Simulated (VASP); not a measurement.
# Na3Ga (Pm-3m) in VASP: single point with PBEsol

Aim: the single point of Na3Ga with PBEsol.

All numbers are computed with VASP 6.6.1; they aren't measurements. Logs are shortened: lines on timing, memory, paths and dates and some standing lists are left out, and cuts for length are marked.

## 1. The cell of the first run

It takes space group Pm-3m (No. 221, cubic). Conventional cell: a = 4.832 Å, b = 4.832 Å, c = 4.832 Å, α = 90.00°, β = 90.00°, γ = 90.00°. Na (site symmetry 4/mmm) has 8 Na at 3.42 Å and 4 Ga at 3.42 Å within 4.5 Å. Within 4.5 Å of Ga (site symmetry m-3m) lie 12 Na at 3.42 Å.

## 2. Single point, PBEsol

File INCAR:

```
PREC = Accurate ; ENCUT = 520
EDIFF = 1E-6 ; ISMEAR = -1
SIGMA = 0.1 ; LREAL = False
LASPH = True ; NELM = 100
ALGO = Normal ; ISIF = 2
LWAVE = False ; LCHARG = True
GGA = PS ; LELF = True
LVHAR = True ; NBANDS = 25
```

File KPOINTS:

```
Automatic mesh
0
Gamma
  5 5 5
```

File POSCAR:

```
Na3Ga
1.0
    4.8319350000      0.0000000000      0.0000000000
    0.0000000000      4.8319350000      0.0000000000
    0.0000000000      0.0000000000      4.8319350000
Na Ga
3 1
Direct
    0.5000000000      0.0000000000      0.5000000000
    0.0000000000      0.5000000000      0.5000000000
    0.5000000000      0.5000000000      0.0000000000
    0.0000000000      0.0000000000      0.0000000000
```

Potentials or basis: VASP PAW PBE potentials, release 64 (Na_pv, Ga_d).

Started as:

```console
> cat potpaw_PBE.64/Na_pv/POTCAR potpaw_PBE.64/Ga_d/POTCAR > POTCAR
> mpirun -np 1 vasp_std > vasp.out
```

OUTCAR:

```text
PREC = Accurate
   ENCUT = 520
   EDIFF = 1E-6
   ISMEAR = -1
   LREAL = False
   LASPH = True
   NELM = 100
   ISIF = 2
   GGA = PS

 ion  position               nearest neighbor table
   1  0.500  0.000  0.500-
   2  0.000  0.500  0.500-
   3  0.500  0.500  0.000-
   4  0.000  0.000  0.000-

  LATTYP: Found a simple cubic cell.
 ALAT       =     4.8319350000

  Lattice vectors:

 A1 = (   4.8319350000,   0.0000000000,   0.0000000000)
 A2 = (   0.0000000000,   4.8319350000,   0.0000000000)
 A3 = (   0.0000000000,   0.0000000000,   4.8319350000)

Analysis of symmetry for initial positions (statically):
=====================================================================
 Subroutine PRICEL returns:
 Original cell was already a primitive cell.

 Routine SETGRP: Setting up the symmetry group for a
 simple cubic supercell.

 Subroutine GETGRP returns: Found 48 space group operations
 (whereof 48 operations were pure point group operations)
 out of a pool of 48 trial point group operations.

The static configuration has the point symmetry O_h .

Analysis of symmetry for dynamics (positions and initial velocities):
=====================================================================
 Subroutine PRICEL returns:
 Original cell was already a primitive cell.

 Routine SETGRP: Setting up the symmetry group for a
 simple cubic supercell.

 Subroutine GETGRP returns: Found 48 space group operations
 (whereof 48 operations were pure point group operations)
 out of a pool of 48 trial point group operations.

The dynamic configuration has the point symmetry O_h .

 Subroutine INISYM returns: Found 48 space group operations
 (whereof 48 operations are pure point group operations),
 and found     1 'primitive' translations

----------------------------------------------------------------------------------------

                                     Primitive cell

  volume of cell :     112.8141

  direct lattice vectors                    reciprocal lattice vectors
     4.831935000  0.000000000  0.000000000     0.206956426  0.000000000  0.000000000
     0.000000000  4.831935000  0.000000000     0.000000000  0.206956426  0.000000000
     0.000000000  0.000000000  4.831935000     0.000000000  0.000000000  0.206956426

  length of vectors
     4.831935000  4.831935000  4.831935000     0.206956426  0.206956426  0.206956426

  position of ions in fractional coordinates (direct lattice)
     0.500000000  0.000000000  0.500000000
     0.000000000  0.500000000  0.500000000
     0.500000000  0.500000000  0.000000000
     0.000000000  0.000000000  0.000000000

  ion indices of the primitive-cell ions
   primitive index   ion index
                 1           1
                 2           2
                 3           3
                 4           4

----------------------------------------------------------------------------------------

 KPOINTS: Automatic mesh

Automatic generation of k-mesh.
 Grid dimensions read from file:
 generate k-points for:    5    5    5

 Generating k-lattice:

  Cartesian coordinates                     Fractional coordinates (reciprocal lattice)
     0.041391285  0.000000000  0.000000000     0.200000000  0.000000000  0.000000000
     0.000000000  0.041391285  0.000000000     0.000000000  0.200000000  0.000000000
     0.000000000  0.000000000  0.041391285     0.000000000  0.000000000  0.200000000

  Length of vectors
     0.041391285  0.041391285  0.041391285

  Shift w.r.t. Gamma in fractional coordinates (k-lattice)
     0.000000000  0.000000000  0.000000000

 Subroutine IBZKPT returns following result:
 ===========================================

 Found     10 irreducible k-points:

 Following reciprocal coordinates:
            Coordinates               Weight
  0.000000  0.000000  0.000000      1.000000
  0.200000  0.000000  0.000000      6.000000
  0.400000  0.000000  0.000000      6.000000
  0.200000  0.200000  0.000000     12.000000
  0.400000  0.200000  0.000000     24.000000
  0.400000  0.400000  0.000000     12.000000
  0.200000  0.200000  0.200000      8.000000
  0.400000  0.200000  0.200000     24.000000
  0.400000  0.400000  0.200000     24.000000
  0.400000  0.400000  0.400000      8.000000
   k-points           NKPTS =     10   k-points in BZ     NKDIM =     10   number of bands    NBANDS=     25
   number of dos      NEDOS =    301   number of ions     NIONS =      4
   total plane-waves  NPLWV =  46656
   dimension x,y,z NGX =    36 NGY =   36 NGZ =   36
   dimension x,y,z NGXF=    72 NGYF=   72 NGZF=   72
   ions per type =               3   1
   NGX,Y,Z   is equivalent  to a cutoff of  12.39, 12.39, 12.39 a.u.
   NGXF,Y,Z  is equivalent  to a cutoff of  24.77, 24.77, 24.77 a.u.
 SYSTEM =  unknown system
   PREC   = accura    normal or accurate (medium, high low for compatibility)
   ISTART =      0    job   : 0-new  1-cont  2-samecut
   ICHARG =      2    charge: 1-file 2-atom 10-const
   ISPIN  =      1    spin polarized calculation?
   LNONCOLLINEAR =      F non collinear calculations
   LSORBIT =      F    spin-orbit coupling
   LASPH  =      T    aspherical Exc in radial PAW
   ENCUT  =  520.0 eV  38.22 Ry    6.18 a.u.   8.98  8.98  8.98*2*pi/ulx,y,z
   NELM   =    100;   NELMIN=  2; NELMDL= -5     # of ELM steps
   EDIFF  = 0.1E-05   stopping-criterion for ELM
   LREAL  =      F    real-space projection
   EDIFFG = 0.1E-04   stopping-criterion for IOM
   NSW    =      0    number of steps for IOM
   IBRION =     -1    ionic relax: 0-MD 1-quasi-New 2-CG
   NFREE  =      0    steps in history (QN), initial steepest desc. (CG)
   ISIF   =      2    stress and relaxation
   ISYM   =      2    0-nonsym 1-usesym 2-fastsym
   POTIM  = 0.5000    time-step for ionic-motion
   TEBEG  =    0.0;   TEEND  =   0.0 temperature during run
   PSTRESS=    0.0 pullay stress
   NELECT =      34.0000    total number of electrons
   NUPDOWN=      -1.0000    fix difference up-down
   EMIN   =  10.00;   EMAX   =-10.00  energy-range for DOS
   EFERMI =   0.00;   METHOD = LEGACY
   ISMEAR =    -1;   SIGMA  =   0.10  broadening in eV -4-tet -1-fermi 0-gaus
   EFERMI_NEDOS =   21; number of points for ismear=-14 and -15
   IALGO  =     38    algorithm
   IMIX   =      4    mixing-type and parameters
     AMIX     =   0.40;   BMIX     =  1.00
     AMIX_MAG =   1.60;   BMIX_MAG =  1.00
  volume/ion in A,a.u.               =      28.20       190.33
  Fermi-wavevector in a.u.,A,eV,Ry     =   1.097607  2.074176 16.391487  1.204740
  Thomas-Fermi vector in A             =   2.233970
   LORBIT       =      0    0 simple, 1 ext, 2 COOP (PROOUT), +10 PAW based schemes
   GGA     = PS    functional components
   LHFCALC =     F    Hartree Fock is set to
   AEXX    =    0.0000 exact exchange contribution
   IVDW    =     0    specifies the selected vdW correction
   LEPSILON=     F    determine dielectric tensor
   LRPA    =     F    only Hartree local field effects (RPA)
 non-spin polarized calculation
  energy-cutoff  :      520.00
  volume of cell :      112.81
 maximum number of plane-waves:      3048
 NGX is ok and might be reduce to    36
   NGX = 17   NGY = 17   NGZ = 17

 number of electron      33.9999934 magnetization

 Free energy of the ion-electron system (eV)
  ---------------------------------------------------
  ext. energy  EPLUGINS =         0.00000000
  ---------------------------------------------------
  free energy    TOTEN  =        -7.29461886 eV

  energy without entropy =       -7.23412986  energy(sigma->0) =       -7.26437436

 E-fermi :   1.3024     XC(G=0):  -7.7447

 val. band max:        1.1191350905   @ k =   0.2000   0.2000   0.2000
 cond. band min:       1.5225028722   @ k =   0.4000   0.4000   0.0000
 fundamental gap:      0.4033677817
 Fermi energy:         1.3024438664

 k-point     1 :       0.0000    0.0000    0.0000
  band No.  band energies     occupation
      1     -23.1992      2.00000
      2     -23.1992      2.00000
      3     -23.1992      2.00000
      4     -23.1214      2.00000
      5     -23.1214      2.00000
      6     -23.1214      2.00000
[... 17 lines left out ...]
     24       7.6535      0.00000
     25       8.1225      0.00000

 k-point     2 :       0.2000    0.0000    0.0000
  band No.  band energies     occupation
      1     -23.1971      2.00000
      2     -23.1971      2.00000
      3     -23.1956      2.00000
      4     -23.1232      2.00000
      5     -23.1227      2.00000
      6     -23.1227      2.00000
[... 17 lines left out ...]
     24       6.4460      0.00000
     25       8.9029      0.00000

 k-point     3 :       0.4000    0.0000    0.0000
  band No.  band energies     occupation
      1     -23.1933      2.00000
      2     -23.1933      2.00000
      3     -23.1886      2.00000
      4     -23.1318      2.00000
      5     -23.1260      2.00000
      6     -23.1260      2.00000
[... 17 lines left out ...]
     24       7.9268      0.00000
     25       8.8219      0.00000

 k-point     4 :       0.2000    0.2000    0.0000
  band No.  band energies     occupation
      1     -23.2027      2.00000
      2     -23.1949      2.00000
      3     -23.1855      2.00000
      4     -23.1332      2.00000
      5     -23.1232      2.00000
      6     -23.1230      2.00000
[... 17 lines left out ...]
     24       7.3913      0.00000
     25       7.5448      0.00000

 k-point     5 :       0.4000    0.2000    0.0000
  band No.  band energies     occupation
      1     -23.2042      2.00000
      2     -23.1911      2.00000
      3     -23.1756      2.00000
      4     -23.1422      2.00000
      5     -23.1270      2.00000
      6     -23.1260      2.00000
[... 17 lines left out ...]
     24       7.6804      0.00000
     25       8.2509      0.00000

 k-point     6 :       0.4000    0.4000    0.0000
  band No.  band energies     occupation
      1     -23.2115      2.00000
      2     -23.1872      2.00000
      3     -23.1641      2.00000
      4     -23.1516      2.00000
      5     -23.1271      2.00000
      6     -23.1266      2.00000
[... 17 lines left out ...]
     24       6.8546      0.00000
     25       7.5064      0.00000

 k-point     7 :       0.2000    0.2000    0.2000
  band No.  band energies     occupation
      1     -23.2100      2.00000
      2     -23.1839      2.00000
      3     -23.1839      2.00000
      4     -23.1344      2.00000
      5     -23.1323      2.00000
      6     -23.1323      2.00000
[... 17 lines left out ...]
     24       6.5660      0.00000
     25       8.8574      0.00000

 k-point     8 :       0.4000    0.2000    0.2000
  band No.  band energies     occupation
      1     -23.2146      2.00000
      2     -23.1808      2.00000
      3     -23.1726      2.00000
      4     -23.1434      2.00000
      5     -23.1399      2.00000
      6     -23.1326      2.00000
[... 17 lines left out ...]
     24       7.3201      0.00000
     25       7.6711      0.00000

 k-point     9 :       0.4000    0.4000    0.2000
  band No.  band energies     occupation
      1     -23.2233      2.00000
      2     -23.1751      2.00000
      3     -23.1639      2.00000
      4     -23.1515      2.00000
      5     -23.1415      2.00000
      6     -23.1411      2.00000
[... 17 lines left out ...]
     24       8.5085      0.00000
     25       8.9898      0.00000

 k-point    10 :       0.4000    0.4000    0.4000
  band No.  band energies     occupation
      1     -23.2348      2.00000
      2     -23.1631      2.00000
      3     -23.1631      2.00000
      4     -23.1518      2.00000
      5     -23.1509      2.00000
      6     -23.1509      2.00000
[... 17 lines left out ...]
     24       9.8429      0.00000
     25       9.8429      0.00000

------------------------ aborting loop because EDIFF is reached ----------------------------------------

  FORCE on cell =-STRESS in cart. coord.  units (eV):
  Direction    XX          YY          ZZ          XY          YZ          ZX
  --------------------------------------------------------------------------------------
  -------------------------------------------------------------------------------------
  Total       -0.3014229     -0.3014229     -0.3014229      0.0000000      0.0000000     -0.0000000
  in kB       -4.2807860     -4.2807860     -4.2807860      0.0000000      0.0000000     -0.0000000
  external PRESSURE =      -4.2807860 kB  Pullay stress =       0.0000000 kB

 VOLUME and BASIS-vectors are now :
 -----------------------------------------------------------------------------
  energy-cutoff  :      520.00
  volume of cell :      112.81
      direct lattice vectors                 reciprocal lattice vectors
     4.831935000  0.000000000  0.000000000     0.206956426  0.000000000  0.000000000
     0.000000000  4.831935000  0.000000000     0.000000000  0.206956426  0.000000000
     0.000000000  0.000000000  4.831935000     0.000000000  0.000000000  0.206956426

 POSITION                                       TOTAL-FORCE (eV/Angst)
 -----------------------------------------------------------------------------------
      2.41597      0.00000      2.41597         0.000000      0.000000      0.000000
      0.00000      2.41597      2.41597         0.000000      0.000000      0.000000
      2.41597      2.41597      0.00000         0.000000      0.000000      0.000000
      0.00000      0.00000      0.00000         0.000000      0.000000      0.000000
 -----------------------------------------------------------------------------------
    total drift:                                0.000000      0.000000      0.000000

  FREE ENERGIE OF THE ION-ELECTRON SYSTEM (eV)
  ---------------------------------------------------
  free  energy   TOTEN  =        -7.2946188645 eV

  energy  without entropy=       -7.2341298570  energy(sigma->0) =       -7.26437436
```

Run time: 8.7 s. Hardware: 1 thread of Intel Xeon 6975P-C (Granite Rapids), shared host; peak memory 0.2 GiB.

What came out:

| Item | Value |
| --- | --- |
| Free energy | -7.2946 eV |
| Pressure | -0.4 GPa |
| Band gap on the k mesh | zero (band 17 reaches 2.54 eV, above the bottom of band 18 at 0.69 eV) |

Caveat: the PAW data sets were made with another functional, which shifts forces and pressure a little.
